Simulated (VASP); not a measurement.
# LaZn (Pm-3m) in VASP: notebook

The runs below take LaZn through single point, relaxation of cell and atoms, with PBEsol.

Everything below comes from runs of VASP 6.6.1. Logs are shortened: lines on timing, memory, paths and dates and some standing lists are left out, and cuts for length are marked.

**1. The crystal as given**

It takes space group Pm-3m (No. 221, cubic). Conventional cell: a = 3.694 Å, b = 3.694 Å, c = 3.694 Å, α = 90.00°, β = 90.00°, γ = 90.00°. Around La (site symmetry m-3m) lie 8 Zn at 3.20 Å. Zn (site symmetry m-3m) has 8 La at 3.20 Å as nearest neighbours.

**2. Single point, PBEsol**

INCAR

```
SYSTEM = LaZn
ALGO = Normal
EDIFF = 1E-7
ENCUT = 520
GGA = PS
ISIF = 2
ISMEAR = 0
LASPH = .TRUE.
LCHARG = .FALSE.
LREAL = .FALSE.
LWAVE = .FALSE.
NBANDS = 18
NELM = 60
PREC = Accurate
SIGMA = 0.1
```

KPOINTS

```
k-points
0
G
  8 8 8
  0 0 0
```

POSCAR

```
LaZn
1.0
    3.6942336232      0.0000000000      0.0000000000
    0.0000000000      3.6942336232      0.0000000000
    0.0000000000      0.0000000000      3.6942336232
La Zn
1 1
Direct
    0.5000000000      0.5000000000      0.5000000000
    0.0000000000      0.0000000000      0.0000000000
```

Potentials or basis: VASP PAW PBE potentials, release 64 (La, Zn).

Launch:

```console
$ cat potpaw_PBE.64/La/POTCAR potpaw_PBE.64/Zn/POTCAR > POTCAR
$ mpirun -np 1 vasp_std > vasp.out
```

OUTCAR:

```text
SYSTEM = LaZn
   EDIFF = 1E-7
   ENCUT = 520
   GGA = PS
   ISIF = 2
   ISMEAR = 0
   LASPH = .TRUE.
   LREAL = .FALSE.
   NELM = 60
   PREC = Accurate

 ion  position               nearest neighbor table
   1  0.500  0.500  0.500-   2 3.20   2 3.20   2 3.20   2 3.20   2 3.20   2 3.20   2 3.20   2 3.20

   2  0.000  0.000  0.000-   1 3.20   1 3.20   1 3.20   1 3.20   1 3.20   1 3.20   1 3.20   1 3.20

  LATTYP: Found a simple cubic cell.
 ALAT       =     3.6942336232

  Lattice vectors:

 A1 = (   3.6942336232,   0.0000000000,   0.0000000000)
 A2 = (   0.0000000000,   3.6942336232,   0.0000000000)
 A3 = (   0.0000000000,   0.0000000000,   3.6942336232)

Analysis of symmetry for initial positions (statically):
=====================================================================
 Subroutine PRICEL returns:
 Original cell was already a primitive cell.

 Routine SETGRP: Setting up the symmetry group for a
 simple cubic supercell.

 Subroutine GETGRP returns: Found 48 space group operations
 (whereof 48 operations were pure point group operations)
 out of a pool of 48 trial point group operations.

The static configuration has the point symmetry O_h .

Analysis of symmetry for dynamics (positions and initial velocities):
=====================================================================
 Subroutine PRICEL returns:
 Original cell was already a primitive cell.

 Routine SETGRP: Setting up the symmetry group for a
 simple cubic supercell.

 Subroutine GETGRP returns: Found 48 space group operations
 (whereof 48 operations were pure point group operations)
 out of a pool of 48 trial point group operations.

The dynamic configuration has the point symmetry O_h .

 Subroutine INISYM returns: Found 48 space group operations
 (whereof 48 operations are pure point group operations),
 and found     1 'primitive' translations

----------------------------------------------------------------------------------------

                                     Primitive cell

  volume of cell :      50.4165

  direct lattice vectors                    reciprocal lattice vectors
     3.694233623  0.000000000  0.000000000     0.270692139  0.000000000  0.000000000
     0.000000000  3.694233623  0.000000000     0.000000000  0.270692139  0.000000000
     0.000000000  0.000000000  3.694233623     0.000000000  0.000000000  0.270692139

  length of vectors
     3.694233623  3.694233623  3.694233623     0.270692139  0.270692139  0.270692139

  position of ions in fractional coordinates (direct lattice)
     0.500000000  0.500000000  0.500000000
     0.000000000  0.000000000  0.000000000

  ion indices of the primitive-cell ions
   primitive index   ion index
                 1           1
                 2           2

----------------------------------------------------------------------------------------

 KPOINTS: k-points

Automatic generation of k-mesh.
 Grid dimensions read from file:
 generate k-points for:    8    8    8

 Generating k-lattice:

  Cartesian coordinates                     Fractional coordinates (reciprocal lattice)
     0.033836517  0.000000000  0.000000000     0.125000000  0.000000000  0.000000000
     0.000000000  0.033836517  0.000000000     0.000000000  0.125000000  0.000000000
     0.000000000  0.000000000  0.033836517     0.000000000  0.000000000  0.125000000

  Length of vectors
     0.033836517  0.033836517  0.033836517

  Shift w.r.t. Gamma in fractional coordinates (k-lattice)
     0.000000000  0.000000000  0.000000000

 Subroutine IBZKPT returns following result:
 ===========================================

 Found     35 irreducible k-points:

 Following reciprocal coordinates:
            Coordinates               Weight
  0.000000  0.000000  0.000000      1.000000
  0.125000  0.000000  0.000000      6.000000
  0.250000  0.000000  0.000000      6.000000
  0.375000  0.000000  0.000000      6.000000
  0.500000  0.000000  0.000000      3.000000
  0.125000  0.125000  0.000000     12.000000
[... 16 lines left out ...]
  0.375000  0.375000  0.125000     24.000000
  0.500000  0.375000  0.125000     24.000000
 [... further k-points ...]
   k-points           NKPTS =     35   k-points in BZ     NKDIM =     35   number of bands    NBANDS=     18
   number of dos      NEDOS =    301   number of ions     NIONS =      2
   total plane-waves  NPLWV =  21952
   dimension x,y,z NGX =    28 NGY =   28 NGZ =   28
   dimension x,y,z NGXF=    56 NGYF=   56 NGZF=   56
   ions per type =               1   1
   NGX,Y,Z   is equivalent  to a cutoff of  12.60, 12.60, 12.60 a.u.
   NGXF,Y,Z  is equivalent  to a cutoff of  25.20, 25.20, 25.20 a.u.
 SYSTEM =  LaZn
   PREC   = accura    normal or accurate (medium, high low for compatibility)
   ISTART =      0    job   : 0-new  1-cont  2-samecut
   ICHARG =      2    charge: 1-file 2-atom 10-const
   ISPIN  =      1    spin polarized calculation?
   LNONCOLLINEAR =      F non collinear calculations
   LSORBIT =      F    spin-orbit coupling
   LASPH  =      T    aspherical Exc in radial PAW
   ENCUT  =  520.0 eV  38.22 Ry    6.18 a.u.   6.87  6.87  6.87*2*pi/ulx,y,z
   NELM   =     60;   NELMIN=  2; NELMDL= -5     # of ELM steps
   EDIFF  = 0.1E-06   stopping-criterion for ELM
   LREAL  =      F    real-space projection
   EDIFFG = 0.1E-05   stopping-criterion for IOM
   NSW    =      0    number of steps for IOM
   IBRION =     -1    ionic relax: 0-MD 1-quasi-New 2-CG
   NFREE  =      0    steps in history (QN), initial steepest desc. (CG)
   ISIF   =      2    stress and relaxation
   ISYM   =      2    0-nonsym 1-usesym 2-fastsym
   POTIM  = 0.5000    time-step for ionic-motion
   TEBEG  =    0.0;   TEEND  =   0.0 temperature during run
   PSTRESS=    0.0 pullay stress
   NELECT =      23.0000    total number of electrons
   NUPDOWN=      -1.0000    fix difference up-down
   EMIN   =  10.00;   EMAX   =-10.00  energy-range for DOS
   EFERMI =   0.00;   METHOD = LEGACY
   ISMEAR =     0;   SIGMA  =   0.10  broadening in eV -4-tet -1-fermi 0-gaus
   EFERMI_NEDOS =   21; number of points for ismear=-14 and -15
   IALGO  =     38    algorithm
   IMIX   =      4    mixing-type and parameters
     AMIX     =   0.40;   BMIX     =  1.00
     AMIX_MAG =   1.60;   BMIX_MAG =  1.00
  volume/ion in A,a.u.               =      25.21       170.11
  Fermi-wavevector in a.u.,A,eV,Ry     =   1.260259  2.381544 21.609485  1.588252
  Thomas-Fermi vector in A             =   2.393777
   LORBIT       =      0    0 simple, 1 ext, 2 COOP (PROOUT), +10 PAW based schemes
   GGA     = PS    functional components
   LHFCALC =     F    Hartree Fock is set to
   AEXX    =    0.0000 exact exchange contribution
   IVDW    =     0    specifies the selected vdW correction
   LEPSILON=     F    determine dielectric tensor
   LRPA    =     F    only Hartree local field effects (RPA)
 non-spin polarized calculation
 Gauss-broadening in eV      SIGMA  =   0.10
  energy-cutoff  :      520.00
  volume of cell :       50.42
 maximum number of plane-waves:      1376
 NGX is ok and might be reduce to    28
   NGX = 13   NGY = 13   NGZ = 13

 number of electron      23.0000020 magnetization

 Free energy of the ion-electron system (eV)
  ---------------------------------------------------
  ext. energy  EPLUGINS =         0.00000000
  ---------------------------------------------------
  free energy    TOTEN  =        -7.48295270 eV

  energy without entropy =       -7.46876613  energy(sigma->0) =       -7.47585941

 E-fermi :   6.4617     XC(G=0): -10.4612

 val. band max:        6.4573528765   @ k =   0.2500   0.1250   0.0000
 cond. band min:       6.4970254505   @ k =   0.2500   0.1250   0.1250
 fundamental gap:      0.0396725740
 Fermi energy:         6.4617203595

 k-point     1 :       0.0000    0.0000    0.0000
  band No.  band energies     occupation
      1     -26.2061      2.00000
      2      -9.5162      2.00000
      3      -9.5162      2.00000
      4      -9.5162      2.00000
      5      -0.5976      2.00000
      6      -0.5976      2.00000
[... 10 lines left out ...]
     17       8.5594      0.00000
     18       8.5594      0.00000

 k-point     2 :       0.1250    0.0000    0.0000
  band No.  band energies     occupation
      1     -26.1941      2.00000
      2      -9.6734      2.00000
      3      -9.5036      2.00000
      4      -9.5036      2.00000
      5      -0.5895      2.00000
      6      -0.5655      2.00000
[... 10 lines left out ...]
     17       8.5692      0.00000
     18       8.5692      0.00000

 k-point     3 :       0.2500    0.0000    0.0000
  band No.  band energies     occupation
      1     -26.1649      2.00000
      2     -10.0285      2.00000
      3      -9.4728      2.00000
      4      -9.4728      2.00000
      5      -0.5699      2.00000
      6      -0.4914      2.00000
[... 10 lines left out ...]
     17       8.5984      0.00000
     18       8.5987      0.00000

 k-point     4 :       0.3750    0.0000    0.0000
  band No.  band energies     occupation
      1     -26.1354      2.00000
      2     -10.3551      2.00000
      3      -9.4417      2.00000
      4      -9.4417      2.00000
      5      -0.5503      2.00000
      6      -0.4319      2.00000
[... 10 lines left out ...]
     17       8.6291      0.00000
     18       8.6306      0.00000

 k-point     5 :       0.5000    0.0000    0.0000
  band No.  band energies     occupation
      1     -26.1231      2.00000
      2     -10.4834      2.00000
      3      -9.4287      2.00000
      4      -9.4287      2.00000
      5      -0.5422      2.00000
      6      -0.4303      2.00000
[... 10 lines left out ...]
     17       8.6411      0.00000
     18       8.6429      0.00000

 k-point     6 :       0.1250    0.1250    0.0000
  band No.  band energies     occupation
      1     -26.1822      2.00000
      2      -9.6749      2.00000
      3      -9.6411      2.00000
      4      -9.4907      2.00000
      5      -0.5717      2.00000
      6      -0.5470      2.00000
[... 10 lines left out ...]
     17       8.5784      0.00000
     18       8.5936      0.00000

 k-point     7 :       0.2500    0.1250    0.0000
  band No.  band energies     occupation
      1     -26.1532      2.00000
      2     -10.0088      2.00000
      3      -9.6191      2.00000
      4      -9.4594      2.00000
      5      -0.5530      2.00000
      6      -0.4811      2.00000
[... 10 lines left out ...]
     17       8.6089      0.00000
     18       8.6260      0.00000

 k-point     8 :       0.3750    0.1250    0.0000
  band No.  band energies     occupation
      1     -26.1240      2.00000
      2     -10.3302      2.00000
      3      -9.5822      2.00000
      4      -9.4277      2.00000
      5      -0.5380      2.00000
      6      -0.4546      2.00000
[... 10 lines left out ...]
     17       8.6171      0.00000
     18       8.6435      0.00000
[... 229 lines left out ...]
     17       8.6159      0.00000
     18       8.6992      0.00000

 k-point    20 :       0.2500    0.2500    0.1250
  band No.  band energies     occupation
      1     -26.1134      2.00000
      2      -9.9667      2.00000
      3      -9.9098      2.00000
      4      -9.5672      2.00000
      5      -0.5075      2.00000
      6      -0.4786      2.00000
[... 10 lines left out ...]
     17       8.6836      0.00000
     18       8.7828      0.00000

 k-point    21 :       0.3750    0.2500    0.1250
  band No.  band energies     occupation
      1     -26.0849      2.00000
      2     -10.2475      2.00000
      3      -9.8866      2.00000
      4      -9.5306      2.00000
      5      -0.5119      2.00000
      6      -0.4988      2.00000
[... 10 lines left out ...]
     17       8.7296      0.00000
     18       8.7847      0.00000

 k-point    22 :       0.5000    0.2500    0.1250
  band No.  band energies     occupation
      1     -26.0729      2.00000
      2     -10.3683      2.00000
      3      -9.8664      2.00000
      4      -9.5152      2.00000
      5      -0.5222      2.00000
      6      -0.4997      2.00000
[... 10 lines left out ...]
     17       8.7618      0.00000
     18       8.7790      0.00000

 k-point    23 :       0.3750    0.3750    0.1250
  band No.  band energies     occupation
      1     -26.0569      2.00000
      2     -10.1986      2.00000
      3     -10.1726      2.00000
      4      -9.4939      2.00000
      5      -0.5321      2.00000
      6      -0.5032      2.00000
[... 10 lines left out ...]
     17       8.7917      0.00000
     18       8.8487      0.00000

 k-point    24 :       0.5000    0.3750    0.1250
  band No.  band energies     occupation
      1     -26.0452      2.00000
      2     -10.3037      2.00000
      3     -10.1600      2.00000
      4      -9.4785      2.00000
      5      -0.5418      2.00000
      6      -0.5100      2.00000
[... 10 lines left out ...]
     17       8.8337      0.00000
     18       8.9318      0.00000

 [... further k-points ...]
[... 5 lines left out ...]
  --------------------------------------------------------------------------------------
  -------------------------------------------------------------------------------------
  Total        0.0032139      0.0032139      0.0032139     -0.0000000      0.0000000     -0.0000000
  in kB        0.1021330      0.1021330      0.1021330     -0.0000000      0.0000000     -0.0000000
  external PRESSURE =       0.1021330 kB  Pullay stress =       0.0000000 kB

 VOLUME and BASIS-vectors are now :
 -----------------------------------------------------------------------------
  energy-cutoff  :      520.00
  volume of cell :       50.42
      direct lattice vectors                 reciprocal lattice vectors
     3.694233623  0.000000000  0.000000000     0.270692139  0.000000000  0.000000000
     0.000000000  3.694233623  0.000000000     0.000000000  0.270692139  0.000000000
     0.000000000  0.000000000  3.694233623     0.000000000  0.000000000  0.270692139

 POSITION                                       TOTAL-FORCE (eV/Angst)
 -----------------------------------------------------------------------------------
      1.84712      1.84712      1.84712         0.000000      0.000000      0.000000
      0.00000      0.00000      0.00000         0.000000      0.000000      0.000000
 -----------------------------------------------------------------------------------
    total drift:                               -0.000000      0.000000      0.000000

  FREE ENERGIE OF THE ION-ELECTRON SYSTEM (eV)
  ---------------------------------------------------
  free  energy   TOTEN  =        -7.4829526977 eV

  energy  without entropy=       -7.4687661259  energy(sigma->0) =       -7.47585941
```

Run time: 29 s. Hardware: 1 thread of Intel Xeon Platinum 8375C at 2.90GHz (Ice Lake), shared host; peak memory 0.19 GiB.

Results:

```
Free energy            : -7.4830 eV
Pressure               : 0.0 GPa
Band gap on the k mesh : none (metal or under the smearing width)
```

Levels at points of the mesh, in eV from the Fermi level:
```
           k point  band 8  band 9  band 10  band 11  band 12  band 13  band 14  band 15  band 16  band 17
(0.00, 0.00, 0.00)   -6.90   -6.90    -6.13    -0.43    -0.43     1.93     1.93     1.93     2.10     2.10
(0.50, 0.00, 0.00)   -6.89   -6.86    -3.22    -2.59     0.08     1.20     1.20     1.77     2.01     2.18
(0.50, 0.50, 0.00)   -6.98   -6.78    -4.31     0.38     0.59     0.59     1.90     2.08     2.08     2.48
(0.50, 0.50, 0.50)   -6.77   -6.77    -2.21    -2.21    -2.21    -1.55     2.13     2.13     2.13     2.42
```

Caveat: the PAW data sets were made with another functional, which shifts forces and pressure a little. Spin-orbit coupling is left out, which matters for the levels of La.

**3. Relaxation of cell and atoms, PBEsol**

This run uses another cell than the first one, of 26.37 Å³/atom, 1.046 times its volume.

INCAR

```
PREC = Accurate ; ENCUT = 600
EDIFF = 1E-6 ; ISMEAR = 0
SIGMA = 0.1 ; LREAL = F
LASPH = T ; NELM = 80
ALGO = Fast ; ISIF = 3
LWAVE = F ; LCHARG = F
GGA = PS ; IBRION = 2
NSW = 100 ; EDIFFG = -0.005
```

KPOINTS

```
Automatic mesh
0
Gamma
  8 8 8
```

POSCAR

```
LaZn
1.0
    3.7500000000      0.0000000000      0.0000000000
    0.0000000000      3.7500000000      0.0000000000
    0.0000000000      0.0000000000      3.7500000000
La Zn
1 1
Direct
    0.5000000000      0.5000000000      0.5000000000
    0.0000000000      0.0000000000      0.0000000000
```

Potentials or basis: VASP PAW PBE potentials, release 64 (La, Zn).

Launch:

```console
$ cat potpaw_PBE.64/La/POTCAR potpaw_PBE.64/Zn/POTCAR > POTCAR
$ mpirun -np 1 vasp_std > vasp.out
```

Wall time 3 min (1 thread of Intel Xeon Platinum 8375C at 2.90GHz (Ice Lake), shared host); peak memory 0.22 GiB.

It converged, with:

* Free energy: -7.4831 eV
* Relaxed volume: 25.22 Å³/atom
* Relaxed cell: a = 3.695 Å, b = 3.695 Å, c = 3.695 Å, α = 90.00°, β = 90.00°, γ = 90.00°
* Space group after relaxing (to 0.05 Å): Pm-3m (No. 221)
* Energy gained by relaxing: 8.3 meV/atom
* Ionic steps: 5
* Pressure after relaxing: 0.0 GPa
* Band gap on the k mesh: none (metal or under the smearing width)

The path:
```csv
step,energy change (eV),largest force (eV/Å),pressure (GPa),volume (Å³)
1,0.0000,0.0000,-2.59,52.73
2,-0.0140,0.0000,0.91,49.54
3,-0.0165,0.0000,-0.15,50.54
4,-0.0165,0.0000,0.04,50.40
5,-0.0165,0.0000,-0.01,50.44
```

Final structure:
```xyz
2
Lattice="3.6949 0.0000 0.0000 0.0000 3.6949 0.0000 0.0000 0.0000 3.6949" Properties=species:S:1:pos:R:3 pbc="T T T"
La    1.8474    1.8474    1.8474
Zn    0.0000    0.0000    0.0000
```

Levels at points of the mesh, in eV from the Fermi level:
| k point | band 8 | band 9 | band 10 | band 11 | band 12 | band 13 | band 14 | band 15 |
| --- | --- | --- | --- | --- | --- | --- | --- | --- |
| (0.00, 0.00, 0.00) | -6.90 | -6.90 | -6.13 | -0.43 | -0.43 | 1.93 | 1.93 | 1.93 |
| (0.50, 0.00, 0.00) | -6.89 | -6.86 | -3.22 | -2.59 | 0.08 | 1.20 | 1.20 | 1.77 |
| (0.50, 0.50, 0.00) | -6.98 | -6.78 | -4.31 | 0.38 | 0.59 | 0.59 | 1.90 | 2.08 |
| (0.50, 0.50, 0.50) | -6.77 | -6.77 | -2.21 | -2.21 | -2.21 | -1.55 | 2.13 | 2.13 |

Caveat: the PAW data sets were made with another functional, which shifts forces and pressure a little. Spin-orbit coupling is left out, which matters for the levels of La.
